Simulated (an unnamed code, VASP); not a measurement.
**AlP: VASP beside the unnamed code**

One calculation is typed for both programs; each brings its own data sets and cutoff. How far apart do they land? The cell is taken from a series of VASP runs on this material, whose earlier steps may have relaxed, scaled or displaced it; both programs get it as it stands.

Main program and level: unnamed code; plane waves, with VASP 6.6.1 beside it; band structure at LDA.

**1. Starting point**

The structure is cubic, space group F-43m (No. 216). The conventional cell has a = 5.435 Å, b = 5.435 Å, c = 5.435 Å, α = 90.00°, β = 90.00°, γ = 90.00°. Nearest to P lie 4 Al at 2.35 Å. Nearest to Al lie 4 P at 2.35 Å. Farther neighbours are not listed.

Coordinates:

```xyz
2
Lattice="0.0000 2.7175 2.7175 2.7175 0.0000 2.7175 2.7175 2.7175 0.0000" Properties=species:S:1:pos:R:3 pbc="T T T"
P     1.3588    1.3588    1.3588
Al    0.0000    0.0000    0.0000
```

**2. VASP: band structure, LDA**

Levels along a path test the potential and the projectors away from the mesh points.

Lines of VASP's logs that name or quote its potential files are left out.

File INCAR:

```
SYSTEM = AlP
PREC = Accurate
ENCUT = 350
EDIFF = 1E-06
NELM = 100
ISMEAR = 0
SIGMA = 0.03
LREAL = .FALSE.
ALGO = Normal
GGA = CA
NBANDS = 16
LORBIT = 11
LWAVE = .FALSE.
LCHARG = .FALSE.
KPAR = 4
LASPH = .TRUE.
```

File POSCAR:

```
AlP
1.0
    0.0000000000      2.7175219574      2.7175219574
    2.7175219574      0.0000000000      2.7175219574
    2.7175219574      2.7175219574      0.0000000000
P Al
1 1
Direct
    0.2500000000      0.2500000000      0.2500000000
    0.0000000000      0.0000000000      0.0000000000
```

File KPOINTS:

```
Automatic mesh
0
Gamma
8 8 8
0 0 0
```

File KPOINTS_OPT:

```
Line mode
10
Line-mode
Reciprocal
  0.00000000   0.00000000   0.00000000 GAMMA
  0.50000000   0.00000000   0.50000000 X

  0.50000000   0.00000000   0.50000000 X
  0.50000000   0.25000000   0.75000000 W

  0.50000000   0.25000000   0.75000000 W
  0.37500000   0.37500000   0.75000000 K

  0.37500000   0.37500000   0.75000000 K
  0.00000000   0.00000000   0.00000000 GAMMA

  0.00000000   0.00000000   0.00000000 GAMMA
  0.50000000   0.50000000   0.50000000 L

  0.50000000   0.50000000   0.50000000 L
  0.62500000   0.25000000   0.62500000 U

  0.62500000   0.25000000   0.62500000 U
  0.50000000   0.25000000   0.75000000 W

  0.50000000   0.25000000   0.75000000 W
  0.50000000   0.50000000   0.50000000 L

  0.50000000   0.50000000   0.50000000 L
  0.37500000   0.37500000   0.75000000 K

  0.62500000   0.25000000   0.62500000 U
  0.50000000   0.00000000   0.50000000 X
```

PAW data sets: P and Al (LDA family, release 64).

Run with:

```
> mpirun -np 4 vasp_std
```

Numbers of over 12 decimals in the logs are rounded to 6 here.

Output:

```text
[banner, memory and clock lines left out]
running    4 mpi-ranks, on    1 nodes
 distrk:  each k-point on    1 cores,    4 groups
 distr:  one band on    1 cores,    1 groups

 POSCAR found type information on POSCAR P Al
 POSCAR found :  2 types and       2 ions
 LDA part: xc-table for (Slater(with rela. corr.)+CA(PZ))
 , standard interpolation
 POSCAR, INCAR and KPOINTS ok, starting setup
 FFT: planning ... GRIDC
 FFT: planning ... GRID_SOFT
 FFT: planning ... GRID
 WAVECAR not read
 entering main loop
       N       E                     dE             d eps       ncg     rms          rms(c)
DAV:   1     0.626623140677E+01    0.62662E+01   -0.22175E+03   960   0.269E+02
DAV:   2    -0.112728572103E+02   -0.17539E+02   -0.16852E+02  1272   0.664E+01
DAV:   3    -0.118443519734E+02   -0.57149E+00   -0.57106E+00  1104   0.105E+01
DAV:   4    -0.118479530488E+02   -0.36011E-02   -0.36010E-02  1312   0.102E+00
DAV:   5    -0.118479969758E+02   -0.43927E-04   -0.43927E-04  1128   0.107E-01    0.470E+00
DAV:   6    -0.114814403117E+02    0.36656E+00   -0.54511E-01  1200   0.210E+00    0.296E+00
DAV:   7    -0.114158226680E+02    0.65618E-01   -0.19283E-01  1272   0.133E+00    0.141E+00
DAV:   8    -0.114108240085E+02    0.49987E-02   -0.14185E-02  1104   0.428E-01    0.124E-01
DAV:   9    -0.114107177525E+02    0.10626E-03   -0.95930E-04  1160   0.119E-01    0.673E-02
DAV:  10    -0.114107236432E+02   -0.58907E-05   -0.39245E-05  1224   0.233E-02    0.393E-02
DAV:  11    -0.114107277887E+02   -0.41456E-05   -0.14335E-05  1112   0.145E-02    0.217E-02
DAV:  12    -0.114107274190E+02    0.36975E-06   -0.43566E-07   944   0.283E-03
   1 F= -.11410727E+02 E0= -.11410727E+02  d E =-.427747E-29
 Start KPOINTS_OPT (optional k-point list driver)
k-point batch [1-29\100]
       N       E                     dE             ncg
DAV:   1     0.477908519040E+03   -0.57698E+04      944
DAV:   2     0.949915765682E+01   -0.46841E+03     1224
DAV:   3    -0.446737949859E+01   -0.13967E+02     1224
DAV:   4    -0.455617998452E+01   -0.88800E-01     1168
DAV:   5    -0.455726633134E+01   -0.10863E-02     1264
DAV:   6    -0.455728460591E+01   -0.18275E-04     1192
DAV:   7    -0.455728492429E+01   -0.31838E-06     1064
[...]
k-point batch [88-100\100]
       N       E                     dE             ncg
DAV:   1     0.396847067495E+04   -0.31374E+04      416
DAV:   2     0.374459572020E+04   -0.22387E+03      568
DAV:   3     0.373865317806E+04   -0.59425E+01      536
DAV:   4     0.373861460056E+04   -0.38577E-01      504
DAV:   5     0.373861411722E+04   -0.48334E-03      544
DAV:   6     0.373861410882E+04   -0.83967E-05      544
DAV:   7     0.373861410867E+04   -0.15024E-06      440
```

Parts of OUTCAR (step 2):

```text
ion  position               nearest neighbor table
   1  0.250  0.250  0.250-   2 2.35   2 2.35   2 2.35   2 2.35
   2  0.000  0.000  0.000-   1 2.35   1 2.35   1 2.35   1 2.35

  LATTYP: Found a face centered cubic cell.
 ALAT       =     5.4350439148

 Subroutine GETGRP returns: Found 24 space group operations
 (whereof 24 operations were pure point group operations)

The static configuration has the point symmetry T_d .

 Found     29 irreducible k-points:

   k-points           NKPTS =     29   k-points in BZ     NKDIM =     29   number of bands    NBANDS=     16

   dimension x,y,z NGX =    24 NGY =   24 NGZ =   24
   dimension x,y,z NGXF=    48 NGYF=   48 NGZF=   48

   ENCUT  =  350.0 eV  25.72 Ry    5.07 a.u.   5.86  5.86  5.86*2*pi/ulx,y,z

   NELECT =       8.0000    total number of electrons

 k-points in reciprocal lattice and weights: Automatic mesh
   0.00000000  0.00000000  0.00000000       0.002
   0.12500000  0.00000000  0.00000000       0.016
   0.25000000  0.00000000  0.00000000       0.016
   0.37500000  0.00000000  0.00000000       0.016
   0.50000000  0.00000000  0.00000000       0.008
   0.12500000  0.12500000  0.00000000       0.012
   0.25000000  0.12500000  0.00000000       0.047
   0.37500000  0.12500000  0.00000000       0.047
   0.50000000  0.12500000  0.00000000       0.047
[...]
-0.37500000  0.50000000  0.12500000       0.023
  -0.25000000  0.50000000  0.25000000       0.012

 average (electrostatic) potential at core
       1 -83.6265       2 -73.1275

 E-fermi :   4.8071

 k-point     1 :       0.0000    0.0000    0.0000
  band No.  band energies     occupation
      1      -7.0070      2.00000
      2       4.5779      2.00000
      3       4.5779      2.00000
      4       4.5779      2.00000
      5       7.8137      0.00000
      6       9.0700      0.00000
      7       9.0700      0.00000
      8       9.0700      0.00000
      9      13.4076      0.00000
    ...

 k-point     2 :       0.1250    0.0000    0.0000
  band No.  band energies     occupation
      1      -6.8309      2.00000
      2       3.3267      2.00000
      3       4.4260      2.00000
      4       4.4260      2.00000
      5       8.2199      0.00000
      6       9.3583      0.00000
      7       9.3583      0.00000
      8       9.6084      0.00000
      9      12.8929      0.00000
    ...

 k-point     3 :       0.2500    0.0000    0.0000
  band No.  band energies     occupation
      1      -6.3340      2.00000
      2       1.3430      2.00000
      3       4.1260      2.00000
      4       4.1260      2.00000
      5       7.8175      0.00000
      6       9.6623      0.00000
      7       9.6623      0.00000
      8      11.4478      0.00000
      9      12.8601      0.00000
    ...

  Total       -0.0035623     -0.0035623     -0.0035623      0.0000000      0.0000000      0.0000000
  in kB       -0.1421961     -0.1421961     -0.1421961      0.0000000      0.0000000      0.0000000
  external PRESSURE =      -0.1421961 kB  Pullay stress =       0.0000000 kB

  energy-cutoff  :      350.00
  volume of cell :       40.14
      direct lattice vectors                 reciprocal lattice vectors
     0.000000000  2.717521957  2.717521957    -0.183991154  0.183991154  0.183991154
     2.717521957  0.000000000  2.717521957     0.183991154 -0.183991154  0.183991154
     2.717521957  2.717521957  0.000000000     0.183991154  0.183991154 -0.183991154

 POSITION                                       TOTAL-FORCE (eV/Angst)
 -----------------------------------------------------------------------------------
      1.35876      1.35876      1.35876        -0.000000      0.000000      0.000000
      0.00000      0.00000      0.00000         0.000000     -0.000000     -0.000000
 -----------------------------------------------------------------------------------
    total drift:                               -0.000000     -0.000000     -0.000000

  FREE ENERGIE OF THE ION-ELECTRON SYSTEM (eV)
  ---------------------------------------------------
  free  energy   TOTEN  =       -11.4107274190 eV

  energy  without entropy=      -11.4107274190  energy(sigma->0) =      -11.41072742

 total charge
# of ion       s       p       d       tot
------------------------------------------
    1        1.015   1.603   0.000   2.618
    2        0.404   0.401   0.000   0.805
--------------------------------------------------
tot          1.419   2.004   0.000   3.423

[... 3 further parts left out ...]
```

The run ends at a pressure of -0.01 GPa.

**3. The unnamed code: band structure, LDA**

The unnamed code runs on its default PAW (the set named soft_2) files.

The same cell, functional (in two slightly different forms), mesh and smearing now go to the unnamed code, which takes its cutoff from its data sets.

File input.yaml:

```yaml
crystal:
  lattice:
    - [0.0, 2.7175219574, 2.7175219574]
    - [2.7175219574, 0.0, 2.7175219574]
    - [2.7175219574, 2.7175219574, 0.0]
  atoms:
    - { symbol: P, position: [0.25, 0.25, 0.25] }
    - { symbol: Al, position: [0.0, 0.0, 0.0] }
hamiltonian:
  xc: lda
  pseudopotentials: { kind: paw }
kpoints:
  mp_grid: { grid: [8, 8, 8] }
  band_path:
    path:
      - [0.0, 0.0, 0.0]
      - [0.16667, 0.0, 0.16667]
      - [0.33333, 0.0, 0.33333]
      - [0.5, 0.0, 0.5]
      - [0.5, 0.08333, 0.58333]
      - [0.5, 0.19444, 0.69444]
      - [0.5, 0.25, 0.75]
      - [0.45833, 0.29167, 0.75]
      - [0.40278, 0.34722, 0.75]
      - [0.375, 0.375, 0.75]
      - [0.20833, 0.20833, 0.41667]
      - [0.08333, 0.08333, 0.16667]
      - [0.0, 0.0, 0.0]
      - [0.22222, 0.22222, 0.22222]
      - [0.38889, 0.38889, 0.38889]
      - [0.51389, 0.47222, 0.51389]
      - [0.55556, 0.38889, 0.55556]
      - [0.61111, 0.27778, 0.61111]
      - [0.61111, 0.25, 0.63889]
      - [0.56944, 0.25, 0.68056]
      - [0.51389, 0.25, 0.73611]
      - [0.5, 0.27778, 0.72222]
      - [0.5, 0.38889, 0.61111]
      - [0.5, 0.47222, 0.52778]
      - [0.48611, 0.48611, 0.52778]
      - [0.43056, 0.43056, 0.63889]
      - [0.38889, 0.38889, 0.72222]
      - [0.59722, 0.19444, 0.59722]
      - [0.55556, 0.11111, 0.55556]
      - [0.5, 0.0, 0.5]
    npoints: 1
scf:
  occupations: { method: gaussian, width: 0.03 }
  n_extra_bands: 7
output:
  forces: true
  stress: true
  eigenvalues: true
```

Run with:

```
> dft run input.yaml --threads 2 --pin off --max-ram 4608MiB --backend cpu --events-out ev --progress --plain --runs-dir out
```

Output:

```text
scf.n_extra_bands = 7 over 4 filled bands (N_el = 8.0): the run solves 11 bands
Engine: dft, aarch64-unknown-linux-gnu
Pseudopotentials: kind: paw
Pseudopotential: P, paw, valence charge 5, recommended cutoff 420 eV (normal), P.paw
Pseudopotential: Al, paw, valence charge 3, recommended cutoff 420 eV (normal), Al.paw
Functional definition: SPW92
  exchange = slater_x
  correlation = pw_c
Crystal: 2 atoms, lattice volume = 40.137 Å³
Basis set: ecut = 420 eV, 749 PW (Γ)
Bands: 11, of which v1, the nominal top of the filled ones, is band 4 counted from 1 (3 counted from 0)
Symmetry: 24 space group operations
Space group: F-43m (ITA 216), of the structure as read, at distance tolerance 3.4e-5 Å
k-points: 29 of 512 (time reversal used)
Non-local potential: P, projectors of the file, l = 0: 2, l = 1: 2, l = 2: 2
Non-local potential: Al, projectors of the file, l = 0: 2, l = 1: 2, l = 2: 1
PAW form: soft (Blöchl's): semilocal exchange-correlation on the pseudo side does not see the compensation charge
PAW frozen core: P, regenerated for the run's functional, and the local potential with it (the file was generated under x = pbe(κ = 0.804, μ = 0.219515), c = pbe(β = 0.066725))
PAW frozen core: Al, regenerated for the run's functional, and the local potential with it (the file was generated under x = pbe(κ = 0.804, μ = 0.219515), c = pbe(β = 0.066725))
PAW one-centre angular grid: P, 110 points (default); XC on 64 Gauss nodes
PAW one-centre angular grid: Al, 110 points (default); XC on 64 Gauss nodes
Initial density: superposition of atomic densities (neutral atoms: chi_scale 0, normalization atom), corrected by the library's trained network
Initial wavefunctions: pseudopotential atomic-orbital guess
Functional: x = slater, c = lda
SCF iter   1: F=—  HF=-1240.043644 eV  |F-HF|=—  |Δ(HF+E_count)|=         —  Δρ=4.28e-3  dr2=7.21e-3  ethr=1.77e-3  ⟨swp⟩=6.4  Hψ=2711  notcnv=0  defer=1
preconditioner: auto → none  [insulator: Δε(μ)=1.385 eV  Ē_g=12.274 eV  σ=0.030 eV  W_gap=1.00  n_scr=8 (ndim 8)  ℏωp=16.6 eV  f_vac=0.000  D(μ)=0.00/eV (n_scr^D=0)  ε∞_Penn≈2.8]
SCF iter   2: F=—  HF=-1240.041543 eV  |F-HF|=—  |Δ(HF+E_count)|=   2.10e-3  Δρ=1.92e-3  dr2=8.98e-4  ethr=9.01e-5  ⟨swp⟩=2.5  Hψ=739  notcnv=0  defer=60
SCF iter   3: F=—  HF=-1240.041339 eV  |F-HF|=—  |Δ(HF+E_count)|=   2.04e-4  Δρ=4.57e-4  dr2=7.16e-5  ethr=1.12e-5  ⟨swp⟩=1.8  Hψ=315  notcnv=0  defer=60
SCF iter   4: F=—  HF=-1240.041331 eV  |F-HF|=—  |Δ(HF+E_count)|=   7.80e-6  Δρ=3.35e-5  dr2=4.65e-7  ethr=8.95e-7  ⟨swp⟩=2.0  Hψ=343  notcnv=0  defer=60
iter 5 did not close the SCF: its close was put off for the readings that it lacked (scf_convergence_deferred on its scf_iter line)
SCF iter   5: F=-1240.041331 eV  HF=-1240.041331 eV  |F-HF|=3.75e-8  |Δ(HF+E_count)|=   1.44e-7  Δρ=1.14e-5  dr2=5.56e-8  ethr=5.81e-9  ⟨swp⟩=2.0  Hψ=381  notcnv=0  defer=60
SCF iter   6: F=-1240.041331 eV  HF=-1240.041331 eV  |F-HF|=7.49e-10  |Δ(HF+E_count)|=   2.68e-8  Δρ=2.04e-6  dr2=1.31e-9  ethr=6.95e-10  ⟨swp⟩=7.8  Hψ=1945  notcnv=0
SCF 1 converged in 6 iterations: F = -1240.041331 eV  dr2 = 1.31e-9
  greatest PAW one-centre occupation: 0.777 electrons in one spin orbital (limit 2), on the P atom at site 0 (counted from 0), in its partial waves of l = 0
NSCF: frozen V_eff on 30 k-points
SCF converged after 6 iterations
Free energy (F): -1240.041331 eV
Harris-Foulkes:  -1240.041331 eV  (|F-HF|=7.49e-10)
Internal energy: -1240.041331 eV  (E = F + TS)
E sigma→0 (E₀):  -1240.041331 eV
Fermi energy:    5.708946 eV
--- Per-component energies (eV) ---
  E_band       = 4.042755
  E_kinetic    = 94.503658
  E_local      = -83.109639  (includes V_loc(G=0)·N_el)
  E_nonlocal   = 46.738059
  E_hartree    = 24.534825
  E_xc         = -100.910948
  E_vxc        = -90.661877  (∫ρ·V_xc dr)
  E_paw        = -983.598680  (= ΣΔE_a)
  E_vpaw       = -12.497066  (= ΣTr[D̂ρ^β])
  E_aug_tail   = -0.000001  (compensation charges beyond the density's cutoff)
  E_ewald      = -238.371673
  E_core_change = 0.173068  (= ΣΔE_core)
  E_smearing   = -0.000000  (= −TS)
  E_closure    = 0.000000  (closes the sum)
  Σ components = -1240.041331   (vs F -1240.041331, Δ=0.00e0)
--- Forces (eV/Å), atoms counted from 1 ---
  atom   1  P     -0.00000000     0.00000000    -0.00000000
  atom   2  Al     0.00000000     0.00000000    -0.00000000
  max |Σ_I F_I| component: 7.40e-17 eV/Å
--- Stress (GPa, compression-positive) ---
       -0.055163       0.000000      -0.000000
        0.000000      -0.055163       0.000000
        0.000000       0.000000      -0.055163
  P = ⅓ Tr σ = -0.0552 GPa (-0.552 kbar)
--- Band table (eV; the first three rows and the last of 29) ---
  k-point 0: bands = [-6.5888, 4.9986, 4.9986, 4.9986, 8.2219, 9.4929, 9.4929, 9.4929, ... 3 higher]
  k-point 1: bands = [-6.4130, 3.7472, 4.8473, 4.8473, 8.6345, 9.7792, 9.7792, 10.0245, ... 3 higher]
  k-point 2: bands = [-5.9170, 1.7650, 4.5485, 4.5485, 8.2342, 10.0806, 10.0806, 11.8628, ... 3 higher]
  k-point 28: bands = [-4.1254, 0.0066, 1.7384, 2.1053, 9.2182, 10.9048, 11.0149, 11.2979, ... 3 higher]
```

Elapsed: 2.2 s, on 2 threads of Arm Neoverse N1, shared host; peak memory 0.25 GiB.

The column dr2 measures how far the density is from self-consistency, as an energy; F and HF (Harris–Foulkes) agree once it is small.

**4. Side by side**

Known differences besides the potentials themselves: the two LDA forms differ slightly; the cutoff is 420 eV in the unnamed code and 350 eV in VASP; VASP's log shows a relativistic correction to its local exchange, the unnamed code's none. Total energies have different zeros and are not compared.

Both answers:

```csv
quantity,unnamed code,VASP,difference
pressure (GPa),-0.06,-0.01,-0.04
gap over the path points (eV),1.421,1.416,+0.005
```

Levels at points of the path, from each program's valence-band top (eV; 3 filled, then empty):

```csv
k (reciprocal lattice),unnamed code,VASP
0.000 0.000 0.000,0.00 0.00 0.00 3.22 4.49 4.49,0.00 0.00 0.00 3.24 4.49 4.49
0.167 0.000 0.167,-1.73 -0.76 -0.76 3.49 4.62 5.81,-1.72 -0.77 -0.77 3.49 4.63 5.82
0.333 0.000 0.333,-4.07 -1.76 -1.76 2.08 3.06 8.40,-4.07 -1.77 -1.77 2.08 3.06 8.42
0.500 0.000 0.500,-5.40 -2.14 -2.14 1.42 2.33 10.99,-5.40 -2.15 -2.15 1.42 2.33 11.01
0.500 0.083 0.583,-5.32 -2.44 -2.37 1.96 2.88 9.61,-5.32 -2.44 -2.38 1.95 2.88 9.63
0.500 0.194 0.694,-5.06 -3.13 -2.82 3.66 4.76 6.98,-5.06 -3.14 -2.83 3.66 4.77 6.99
0.500 0.250 0.750,-4.99 -3.26 -2.89 4.22 5.91 6.02,-4.99 -3.27 -2.90 4.22 5.92 6.03
0.458 0.292 0.750,-5.02 -3.35 -2.60 3.69 5.26 6.76,-5.03 -3.36 -2.61 3.69 5.27 6.77
0.403 0.347 0.750,-5.09 -3.50 -1.90 2.50 5.04 7.95,-5.09 -3.50 -1.91 2.50 5.05 7.96
0.375 0.375 0.750,-5.10 -3.52 -1.77 2.29 5.02 8.41,-5.11 -3.52 -1.77 2.29 5.03 8.43
```

Among the levels compared at these points, filled levels agree within 8 meV and empty ones within 21 meV. The unnamed code's pressure holds a Pulay correction of 0.05 GPa; VASP's holds none.

**5. Further runs**

Further runs change the set-up of one program: the unnamed code's method, potentials or start, or VASP's data sets, cutoff or form of LDA. The table gives the unnamed code less VASP for each quantity, since a change that brings one quantity closer may part another.

```csv
run,pressure (GPa),gap over the path points (eV)
as above,-0.041,0.0050
The unnamed code's all-electron LAPW method,-0.076,0.0045
```

The further unnamed-code run took 9.2 s on 2 threads of Arm Neoverse N1, shared host.

**6. Results**

| Item | Value |
| --- | --- |
| difference in gap over the path points (band structure, LDA) | 0.0050 eV |

The difference in gap over the path points is 0.0050 eV (band structure, LDA), within the 0.08 eV picked in this series as the mark of a large difference. Band structure, LDA, the unnamed code's all-electron LAPW method: the difference in pressure goes from -0.041 to -0.076 GPa. How closely two codes agree says nothing of how well the functional describes the real material.

[Lines on the potential files, build, host, timing and source positions are cut from VASP's logs without a mark.]

[Logs are printed without paths, hosts, clocks, repeated set-up lines and the standing remarks that a program may print on its own settings, such as how far it seeks lower states.]

[Hosts, paths, dates, database ids (printed as entryN), source tags and the programs' standing remarks are cut or masked in the printed files.]
